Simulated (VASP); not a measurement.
## Lattice of CrB2, functional by functional

Which functional gives which lattice for CrB2? The starting structure is a measured crystal structure from the Crystallography Open Database. The first relaxation on each setting starts from this cell expanded by 3 % in volume.

Main program and level: VASP 6.6.1; Kohn-Sham DFT with plane waves and PAW; PBEsol, LDA, PBE, PBEsol + D3(BJ), r2SCAN, PBEsol+U (Cr d 3.7 eV), LDA+U (Cr d 3.7 eV) and r2SCAN + rVV10.

**1. The starting structure**

Symmetry: P6/mmm, No. 191, hexagonal system. The conventional cell has a = 2.970 Å, b = 2.970 Å, c = 3.070 Å, α = 90.00°, β = 90.00°, γ = 120.00°. Nearest to Cr lie 12 B at 2.30 Å. B has 3 B at 1.71 Å and 6 Cr at 2.30 Å nearest. Farther neighbours are not listed.

Structure file:

```xyz
6
Lattice="2.9700 0.0000 0.0000 -1.4850 2.5721 0.0000 0.0000 0.0000 6.1400" Properties=species:S:1:pos:R:3 pbc="T T T"
Cr    0.0000    0.0000    0.0000
Cr    0.0000    0.0000    3.0700
B     1.4850    0.8574    1.5350
B     1.4850    0.8574    4.6050
B     0.0000    1.7147    1.5350
B     0.0000    1.7147    4.6050
```

**2. Relaxation with PBEsol**

PBEsol restores the gradient expansion of exchange and is tuned for the cells of solids. This run starts from the cell of an earlier relaxation, which isn't shown; the restart sets up the plane waves anew.

Input file INCAR:

```
SYSTEM = CrB2
PREC = Accurate
ENCUT = 450
EDIFF = 1E-06
NELM = 100
ISMEAR = 0
SIGMA = 0.05
LREAL = .FALSE.
ALGO = Normal
GGA = PS
NBANDS = 27
ISPIN = 2
MAGMOM = 3 -3 0 0 0 0
LASPH = .TRUE.
LMAXMIX = 4
LORBIT = 11
LWAVE = .FALSE.
LCHARG = .FALSE.
KPAR = 8
IBRION = 2
NSW = 50
ISIF = 3
EDIFFG = -0.006
```

Input file POSCAR:

```
CrB2
1.0
    2.9860392126      0.0000000000      0.0000000000
   -1.4930196064      2.5859858148      0.0000000000
    0.0000000000      0.0000000000      5.7571620265
Cr B
2 4
Direct
    0.0000000000      0.0000000000      0.0000000000
    0.0000000000      0.0000000000      0.5000000000
    0.6666666667      0.3333333333      0.2500000000
    0.6666666667      0.3333333333      0.7500000000
    0.3333333333      0.6666666667      0.2500000000
    0.3333333333      0.6666666667      0.7500000000
```

Input file KPOINTS:

```
Automatic mesh
0
Gamma
12 12 6
0 0 0
```

Potentials, in the order of the species: Cr_pv and B (PBE family, release 64).

On the command line:

```console
mpirun -np 8 vasp_std
```

Log:

```text
[banner, memory and clock lines left out]
running    8 mpi-ranks, on    1 nodes
 distrk:  each k-point on    1 cores,    8 groups
 distr:  one band on    1 cores,    1 groups

 POSCAR found type information on POSCAR CrB
 POSCAR found :  2 types and       6 ions
|                                                                             |
|           W    W    AA    RRRRR   N    N  II  N    N   GGGG   !!!           |
|           W    W   A  A   R    R  NN   N  II  NN   N  G    G  !!!           |
|           W    W  A    A  R    R  N N  N  II  N N  N  G       !!!           |
|           W WW W  AAAAAA  RRRRR   N  N N  II  N  N N  G  GGG   !            |
|           WW  WW  A    A  R   R   N   NN  II  N   NN  G    G                |
|           W    W  A    A  R    R  N    N  II  N    N   GGGG   !!!           |
|                                                                             |
|     For optimal performance we recommend to set                             |
|       NCORE = 2 up to number-of-cores-per-socket                            |
|     NCORE specifies how many cores store one orbital (NPAR=cpu/NCORE).      |
|     This setting can greatly improve the performance of VASP for DFT.       |
|     The default, NCORE=1 might be grossly inefficient on modern             |
|     multi-core architectures or massively parallel machines. Do your        |
|     Unfortunately you need to use the default for GW and RPA                |
|     calculations (for HF NCORE is supported but not extensively tested      |
|     yet).                                                                   |
|                                                                             |

|                                                                             |
|               ----> ADVICE to this user running VASP <----                  |
|                                                                             |
|     You enforced a specific xc type in the INCAR file but a different       |
|     [... a line on the potential file left out ...]
|     I HOPE YOU KNOW WHAT YOU ARE DOING!                                     |
|                                                                             |

 LDA part: xc-table for (Slater+PW92), standard interpolation
 POSCAR, INCAR and KPOINTS ok, starting setup
 FFT: planning ... GRIDC
 FFT: planning ... GRID_SOFT
 FFT: planning ... GRID
 WAVECAR not read
 entering main loop
       N       E                     dE             d eps       ncg     rms          rms(c)
DAV:   1     0.322626276704E+03    0.32263E+03   -0.17263E+04  8240   0.133E+03
DAV:   2    -0.405922512258E+02   -0.36322E+03   -0.34935E+03  8253   0.413E+02
DAV:   3    -0.607562912391E+02   -0.20164E+02   -0.19675E+02  9889   0.102E+02
DAV:   4    -0.612225373312E+02   -0.46625E+00   -0.46015E+00  9816   0.139E+01
DAV:   5    -0.612346881704E+02   -0.12151E-01   -0.12136E-01 10861   0.217E+00    0.386E+01
DAV:   6    -0.568169246430E+02    0.44178E+01   -0.12468E+02  9805   0.949E+01    0.249E+01
DAV:   7    -0.512313989977E+02    0.55855E+01   -0.49898E+01  9035   0.695E+01    0.906E+00
DAV:   8    -0.509325115672E+02    0.29889E+00   -0.23901E+00  9206   0.117E+01    0.265E+00
DAV:   9    -0.509227780426E+02    0.97335E-02   -0.18167E-01 10513   0.283E+00    0.135E+00
DAV:  10    -0.509286994057E+02   -0.59214E-02   -0.28643E-02 10937   0.103E+00    0.758E-01
DAV:  11    -0.509307353456E+02   -0.20359E-02   -0.77228E-03 11395   0.480E-01    0.475E-01
DAV:  12    -0.509322907219E+02   -0.15554E-02   -0.10263E-02 11065   0.540E-01    0.273E-01
DAV:  13    -0.509330755993E+02   -0.78488E-03   -0.42977E-03 11663   0.302E-01    0.131E-01
DAV:  14    -0.509332856400E+02   -0.21004E-03   -0.22055E-03 11386   0.205E-01    0.553E-02
DAV:  15    -0.509333002007E+02   -0.14561E-04   -0.20911E-04 10111   0.666E-02    0.184E-02
DAV:  16    -0.509333000983E+02    0.10236E-06   -0.15077E-05  9689   0.190E-02    0.934E-03
DAV:  17    -0.509333001801E+02   -0.81806E-07   -0.19013E-06  6401   0.110E-02
   1 F= -.50933300E+02 E0= -.50930656E+02  d E =-.509333E+02  mag=     0.0000
 curvature:   0.00 expect dE= 0.000E+00 dE for cont linesearch  0.000E+00
 trial: gam= 0.00000 g(F)=  0.151E-49 g(S)=  0.738E-04 ort = 0.000E+00 (trialstep = 0.100E+01)
 search vector abs. value=  0.738E-04
 bond charge predicted
       N       E                     dE             d eps       ncg     rms          rms(c)
DAV:   1    -0.509336044717E+02   -0.30437E-03   -0.74150E-03  8755   0.786E-01    0.161E-01
DAV:   2    -0.509334615252E+02    0.14295E-03   -0.16111E-03  9242   0.428E-01    0.947E-02
DAV:   3    -0.509333598739E+02    0.10165E-03   -0.36231E-04  9282   0.204E-01    0.399E-02
DAV:   4    -0.509333484988E+02    0.11375E-04   -0.46616E-05  9945   0.442E-02    0.161E-02
DAV:   5    -0.509333474116E+02    0.10871E-05   -0.35300E-06  8913   0.181E-02    0.727E-03
DAV:   6    -0.509333472620E+02    0.14960E-06   -0.56794E-07  5352   0.570E-03
   2 F= -.50933347E+02 E0= -.50930700E+02  d E =-.470819E-04  mag=    -0.0000
 trial-energy change:   -0.000047  1 .order   -0.000044   -0.000074   -0.000014
 step:   1.2393(harm=  1.2393)  dis= 0.00000  next Energy=   -50.933346 (dE=-0.457E-04)
 reached required accuracy - stopping structural energy minimisation
```

It took 18 s on 8 MPI ranks of Intel Xeon 6975P-C (Granite Rapids), shared host; peak memory 2.1 GiB.

Lines that name or quote the potential files are left out of all logs, and their timing lines are given in words.

Parts of OUTCAR (step 2):

```text
ion  position               nearest neighbor table
   1  0.000  0.000  0.000-   3 2.25   4 2.25   5 2.25   6 2.25   3 2.25   4 2.25   5 2.25   6 2.25
                             3 2.25   4 2.25   5 2.25   6 2.25   2 2.88   2 2.88
   2  0.000  0.000  0.500-   3 2.25   4 2.25   5 2.25   6 2.25   3 2.25   4 2.25   5 2.25   6 2.25
                             3 2.25   4 2.25   5 2.25   6 2.25   1 2.88   1 2.88
   3  0.667  0.333  0.250-   5 1.72   5 1.72   5 1.72   1 2.25   2 2.25   1 2.25   2 2.25   1 2.25
                             2 2.25
   4  0.667  0.333  0.750-   6 1.72   6 1.72   6 1.72   1 2.25   2 2.25   1 2.25   2 2.25   1 2.25
                             2 2.25
   5  0.333  0.667  0.250-   3 1.72   3 1.72   3 1.72   1 2.25   2 2.25   2 2.25   1 2.25   2 2.25
                             1 2.25
   6  0.333  0.667  0.750-   4 1.72   4 1.72   4 1.72   1 2.25   2 2.25   2 2.25   1 2.25   2 2.25
                             1 2.25

  LATTYP: Found a hexagonal cell.
 ALAT       =     2.9860392126
 C/A-ratio  =     1.9280262638

 Subroutine GETGRP returns: Found 24 space group operations
 (whereof 24 operations were pure point group operations)

The static configuration has the point symmetry D_6h.

 Found     76 irreducible k-points:

   k-points           NKPTS =     76   k-points in BZ     NKDIM =     76   number of bands    NBANDS=     27

   dimension x,y,z NGX =    24 NGY =   24 NGZ =   40
   dimension x,y,z NGXF=    48 NGYF=   48 NGZF=   80

   ENCUT  =  450.0 eV  33.07 Ry    5.75 a.u.   5.16  5.16  9.96*2*pi/ulx,y,z

   NELECT =      36.0000    total number of electrons

 k-points in reciprocal lattice and weights: Automatic mesh
   0.00000000  0.00000000  0.00000000       0.001
   0.08333333  0.00000000  0.00000000       0.007
   0.16666667  0.00000000  0.00000000       0.007
   0.25000000  0.00000000  0.00000000       0.007
   0.33333333  0.00000000  0.00000000       0.007
   0.41666667  0.00000000  0.00000000       0.007
   0.50000000  0.00000000  0.00000000       0.003
   0.08333333  0.08333333  0.00000000       0.007
   0.16666667  0.08333333  0.00000000       0.014
[...]
0.33333333  0.25000000  0.50000000       0.014
   0.33333333  0.33333333  0.50000000       0.002

 average (electrostatic) potential at core
       1 -65.7273       2 -65.7273       3 -22.0940       4 -22.0940       5 -22.0940
       6 -22.0940

 E-fermi :  11.0889

 spin component 1
 k-point     1 :       0.0000    0.0000    0.0000
  band No.  band energies     occupation
    ...
     17       9.7564      1.00000
     18       9.8252      1.00000
     19       9.8252      1.00000
     20      11.0198      0.97475
     21      11.0198      0.97475
     22      11.8137      0.00000
     23      14.0254      0.00000
     24      14.0254      0.00000
     25      15.7598      0.00000
     26      15.7598      0.00000
    ...

 k-point     2 :       0.0833    0.0000    0.0000
  band No.  band energies     occupation
    ...
     15       8.8596      1.00000
     16       9.4974      1.00000
     17       9.8486      1.00000
     18      10.4785      1.00000
     19      10.5449      1.00000
     20      11.0921      0.46350
     21      11.4755      0.00000
     22      11.8280      0.00000
     23      13.3172      0.00000
     24      13.3696      0.00000
    ...

 k-point     3 :       0.1667    0.0000    0.0000
  band No.  band energies     occupation
    ...
     14       7.6209      1.00000
     15       8.3533      1.00000
     16       8.8798      1.00000
     17      10.1055      1.00000
     18      10.8071      1.00000
     19      11.3905      0.00000
     20      11.8284      0.00000
     21      11.9471      0.00000
     22      12.3939      0.00000
     23      12.4270      0.00000
    ...

 k-point     4 :       0.2500    0.0000    0.0000
  band No.  band energies     occupation
    ...
     14       7.5797      1.00000
     15       7.9265      1.00000
     16       8.1781      1.00000
     17      10.4571      1.00000
     18      10.7439      1.00000
     19      11.5800      0.00000
     20      12.0624      0.00000
     21      12.1596      0.00000
     22      12.2448      0.00000
     23      12.9726      0.00000
    ...

 k-point     5 :       0.3333    0.0000    0.0000
  band No.  band energies     occupation
    ...
     14       7.2938      1.00000
     15       7.6311      1.00000
     16       7.6400      1.00000
     17      10.6625      1.00000
     18      10.7671      1.00000
     19      11.3873      0.00000
     20      11.9405      0.00000
     21      12.2547      0.00000
     22      13.0361      0.00000
     23      13.7404      0.00000
    ...

 k-point     6 :       0.4167    0.0000    0.0000
  band No.  band energies     occupation
    ...
     14       6.7564      1.00000
     15       7.3773      1.00000
     16       7.4635      1.00000
     17      10.6015      1.00000
     18      10.9268      1.00000
     19      11.3512      0.00000
     20      12.0765      0.00000
     21      12.3979      0.00000
     22      13.7294      0.00000
     23      14.1904      0.00000
    ...

  Total        0.0174158      0.0174158     -0.0163628     -0.0000000      0.0000000      0.0000000
  in kB        0.6280800      0.6280800     -0.5901055     -0.0000000      0.0000000      0.0000000
  external PRESSURE =       0.2220182 kB  Pullay stress =       0.0000000 kB

  energy-cutoff  :      450.00
  volume of cell :       44.43
      direct lattice vectors                 reciprocal lattice vectors
     2.986184978 -0.000000000  0.000000000     0.334875437  0.193340424 -0.000000000
    -1.493092489  2.586112052 -0.000000000     0.000000000  0.386680848 -0.000000000
     0.000000000  0.000000000  5.752744391     0.000000000  0.000000000  0.173830077

 POSITION                                       TOTAL-FORCE (eV/Angst)
 -----------------------------------------------------------------------------------
      1.49309      2.58611     -0.00000        -0.000000      0.000000     -0.000000
      1.49309      2.58611      2.87637        -0.000000      0.000000      0.000000
      1.49309      0.86204      1.43819         0.000000     -0.000000     -0.000000
      1.49309      0.86204      4.31456         0.000000     -0.000000     -0.000000
     -0.00000      1.72407      1.43819        -0.000000      0.000000     -0.000000
     -0.00000      1.72407      4.31456        -0.000000     -0.000000     -0.000000
 -----------------------------------------------------------------------------------
    total drift:                                0.000000     -0.000000     -0.000000

  FREE ENERGIE OF THE ION-ELECTRON SYSTEM (eV)
  ---------------------------------------------------
  free  energy   TOTEN  =       -50.9333472620 eV

  energy  without entropy=      -50.9280536983  energy(sigma->0) =      -50.93070048

 reached required accuracy - stopping structural energy minimisation

 total charge
# of ion       s       p       d       tot
------------------------------------------
    1        0.293   6.397   4.471  11.161
    2        0.293   6.397   4.471  11.161
    3        0.684   1.353   0.000   2.037
    4        0.684   1.353   0.000   2.037
    5        0.684   1.353   0.000   2.037
    6        0.684   1.353   0.000   2.037
--------------------------------------------------
tot          3.322  18.206   8.942  30.470

 magnetization (x)
# of ion       s       p       d       tot
------------------------------------------
    1        0.008   0.009   1.147   1.164
    2       -0.008  -0.009  -1.147  -1.164
    3        0.000   0.000   0.000   0.000
    4        0.000   0.000   0.000   0.000
    5        0.000   0.000   0.000   0.000
    6        0.000   0.000   0.000   0.000
--------------------------------------------------
tot          0.000   0.000   0.000   0.000

[... 1 further part left out ...]
```

CONTCAR:

```
CrB2
   1.00000000000000
     2.9861849784461079   -0.0000000000000056    0.0000000000000000
    -1.4930924893230637    2.5861120517257348   -0.0000000000000000
     0.0000000000000000    0.0000000000000000    5.7527443908067015
  Cr              B
     2     4
Direct
     1.0000000000000000    1.0000000000000000    0.0000000000000000
     1.0000000000000000    1.0000000000000000    0.5000000000000000
     0.6666666667000030    0.3333333332999970    0.2500000000000000
     0.6666666667000030    0.3333333332999970    0.7500000000000000
     0.3333333332999970    0.6666666667000030    0.2500000000000000
     0.3333333332999970    0.6666666667000030    0.7500000000000000
```

The PAW data sets were made with PBE, which is usual practice but a small mismatch for other functionals. The run keeps the 24 symmetry operations of its start, so it cannot find a distortion of lower symmetry.

With PBEsol the relaxed cell holds 7.404 Å³ an atom, -5.28 % against the measured cell, with a = 2.986 Å and c = 2.876 Å.

**3. Relaxation with LDA**

LDA, the lowest rung, knows the local density alone. This run starts from the cell of an earlier relaxation, which isn't shown; the restart sets up the plane waves anew.

INCAR: that of step 2 with these lines changed.

```diff
@@ -9,3 +9,3 @@
 ALGO = Normal
-GGA = PS
+GGA = CA
 NBANDS = 27
```

POSCAR: that of step 2 with these lines changed.

```diff
@@ -2,5 +2,5 @@
 1.0
-    2.9860392126      0.0000000000      0.0000000000
-   -1.4930196064      2.5859858148      0.0000000000
-    0.0000000000      0.0000000000      5.7571620265
+    2.9470466640      0.0000000000      0.0000000000
+   -1.4735233320      2.5522172771      0.0000000000
+    0.0000000000      0.0000000000      5.7110622737
 Cr B
```

KPOINTS is that of step 2.

The projector-augmented-wave data sets are Cr_pv and B (LDA family, release 64).

On the command line:

```console
mpirun -np 8 vasp_std
```

Log:

```text
[banner, memory and clock lines left out]
running    8 mpi-ranks, on    1 nodes
[...]
[... a notice as in an earlier step ...]

 LDA part: xc-table for (Slater(with rela. corr.)+CA(PZ))
 , standard interpolation
 POSCAR, INCAR and KPOINTS ok, starting setup
[...]
entering main loop
       N       E                     dE             d eps       ncg     rms          rms(c)
DAV:   1     0.323655992667E+03    0.32366E+03   -0.17186E+04  8224   0.134E+03
DAV:   2    -0.433414188744E+02   -0.36700E+03   -0.35351E+03  8280   0.418E+02
DAV:   3    -0.636937923830E+02   -0.20352E+02   -0.19806E+02  9809   0.103E+02
DAV:   4    -0.641851904418E+02   -0.49140E+00   -0.48504E+00  9908   0.143E+01
[...]
DAV:  19    -0.534103092039E+02   -0.12425E-05   -0.23773E-05  9188   0.218E-02    0.546E-03
DAV:  20    -0.534103096041E+02   -0.40015E-06   -0.37690E-05  9048   0.283E-02    0.186E-03
DAV:  21    -0.534103096713E+02   -0.67225E-07   -0.28339E-06  5461   0.118E-02
[...]
DAV:   2    -0.534103546877E+02    0.93574E-04   -0.23910E-04  9816   0.113E-01    0.320E-02
DAV:   3    -0.534103500082E+02    0.46795E-05   -0.29756E-05  9597   0.498E-02    0.153E-02
DAV:   4    -0.534103476111E+02    0.23971E-05   -0.74877E-06  9543   0.263E-02    0.928E-03
DAV:   5    -0.534103467208E+02    0.89033E-06   -0.21317E-06  7448   0.140E-02
   2 F= -.53410347E+02 E0= -.53407090E+02  d E =-.370494E-04  mag=    -0.0000
 trial-energy change:   -0.000037  1 .order   -0.000040   -0.000054   -0.000027
 step:   1.9831(harm=  1.9831)  dis= 0.00000  next Energy=   -53.410363 (dE=-0.534E-04)
[...]
N       E                     dE             d eps       ncg     rms          rms(c)
DAV:   1    -0.534104247637E+02   -0.77153E-04   -0.37263E-03  8445   0.434E-01    0.903E-02
DAV:   2    -0.534103336185E+02    0.91145E-04   -0.22995E-04  9704   0.110E-01    0.317E-02
DAV:   3    -0.534103291538E+02    0.44646E-05   -0.27860E-05  9632   0.472E-02    0.158E-02
DAV:   4    -0.534103270048E+02    0.21490E-05   -0.72264E-06  9579   0.252E-02    0.972E-03
DAV:   5    -0.534103262769E+02    0.72783E-06   -0.27491E-06  7321   0.144E-02
   3 F= -.53410326E+02 E0= -.53407056E+02  d E =-.166056E-04  mag=    -0.0000
[...]
reached required accuracy - stopping structural energy minimisation
```

The job ended after 24 s (8 MPI ranks; peak memory 1.8 GiB; 2.7 min of CPU time).

From OUTCAR (step 3):

```text
  Total       -0.0109223     -0.0109223      0.0020409      0.0000000      0.0000000      0.0000000
  in kB       -0.4074232     -0.4074232      0.0761315      0.0000000      0.0000000      0.0000000
  external PRESSURE =      -0.2462383 kB  Pullay stress =       0.0000000 kB

 POSITION                                       TOTAL-FORCE (eV/Angst)
 -----------------------------------------------------------------------------------
     -0.00000      0.00000      5.70479         0.000000      0.000000     -0.000000
     -0.00000      0.00000      2.85240         0.000000      0.000000     -0.000000
      1.47426      0.85116      1.42620        -0.000000      0.000000     -0.000000
      1.47426      0.85116      4.27860        -0.000000     -0.000000     -0.000000
     -0.00000      1.70233      1.42620         0.000000     -0.000000      0.000000
     -0.00000      1.70233      4.27860         0.000000      0.000000      0.000000
 -----------------------------------------------------------------------------------
    total drift:                               -0.000000      0.000000      0.000000

  FREE ENERGIE OF THE ION-ELECTRON SYSTEM (eV)
  ---------------------------------------------------
  free  energy   TOTEN  =       -53.4103262769 eV

  energy  without entropy=      -53.4037850349  energy(sigma->0) =      -53.40705566

 magnetization (x)
# of ion       s       p       d       tot
------------------------------------------
    1        0.002   0.001   0.279   0.282
    2       -0.002  -0.001  -0.279  -0.282
    3        0.000   0.000   0.000   0.000
    4        0.000   0.000   0.000   0.000
    5        0.000   0.000   0.000   0.000
    6        0.000   0.000   0.000   0.000
--------------------------------------------------
tot          0.000   0.000   0.000   0.000

[... 2 parts as in an earlier step ...]

[... 2 further parts left out ...]
[key lines of the parts left out:]
E-fermi :  11.8178
```

With LDA the relaxed cell holds 7.159 Å³ an atom, -8.43 % against the measured cell, with a = 2.949 Å and c = 2.852 Å. That is -3.32 % from PBEsol.

[end of part 1 of 3]

[Lines on the potential files, build, host, timing and source positions are cut from VASP's logs without a mark.]

[Logs are printed without paths, hosts, clocks, repeated set-up lines and the standing remarks that a program may print on its own settings, such as how far it seeks lower states.]

[Hosts, paths, dates, database ids (printed as entryN), source tags and the programs' standing remarks are cut or masked in the printed files.]
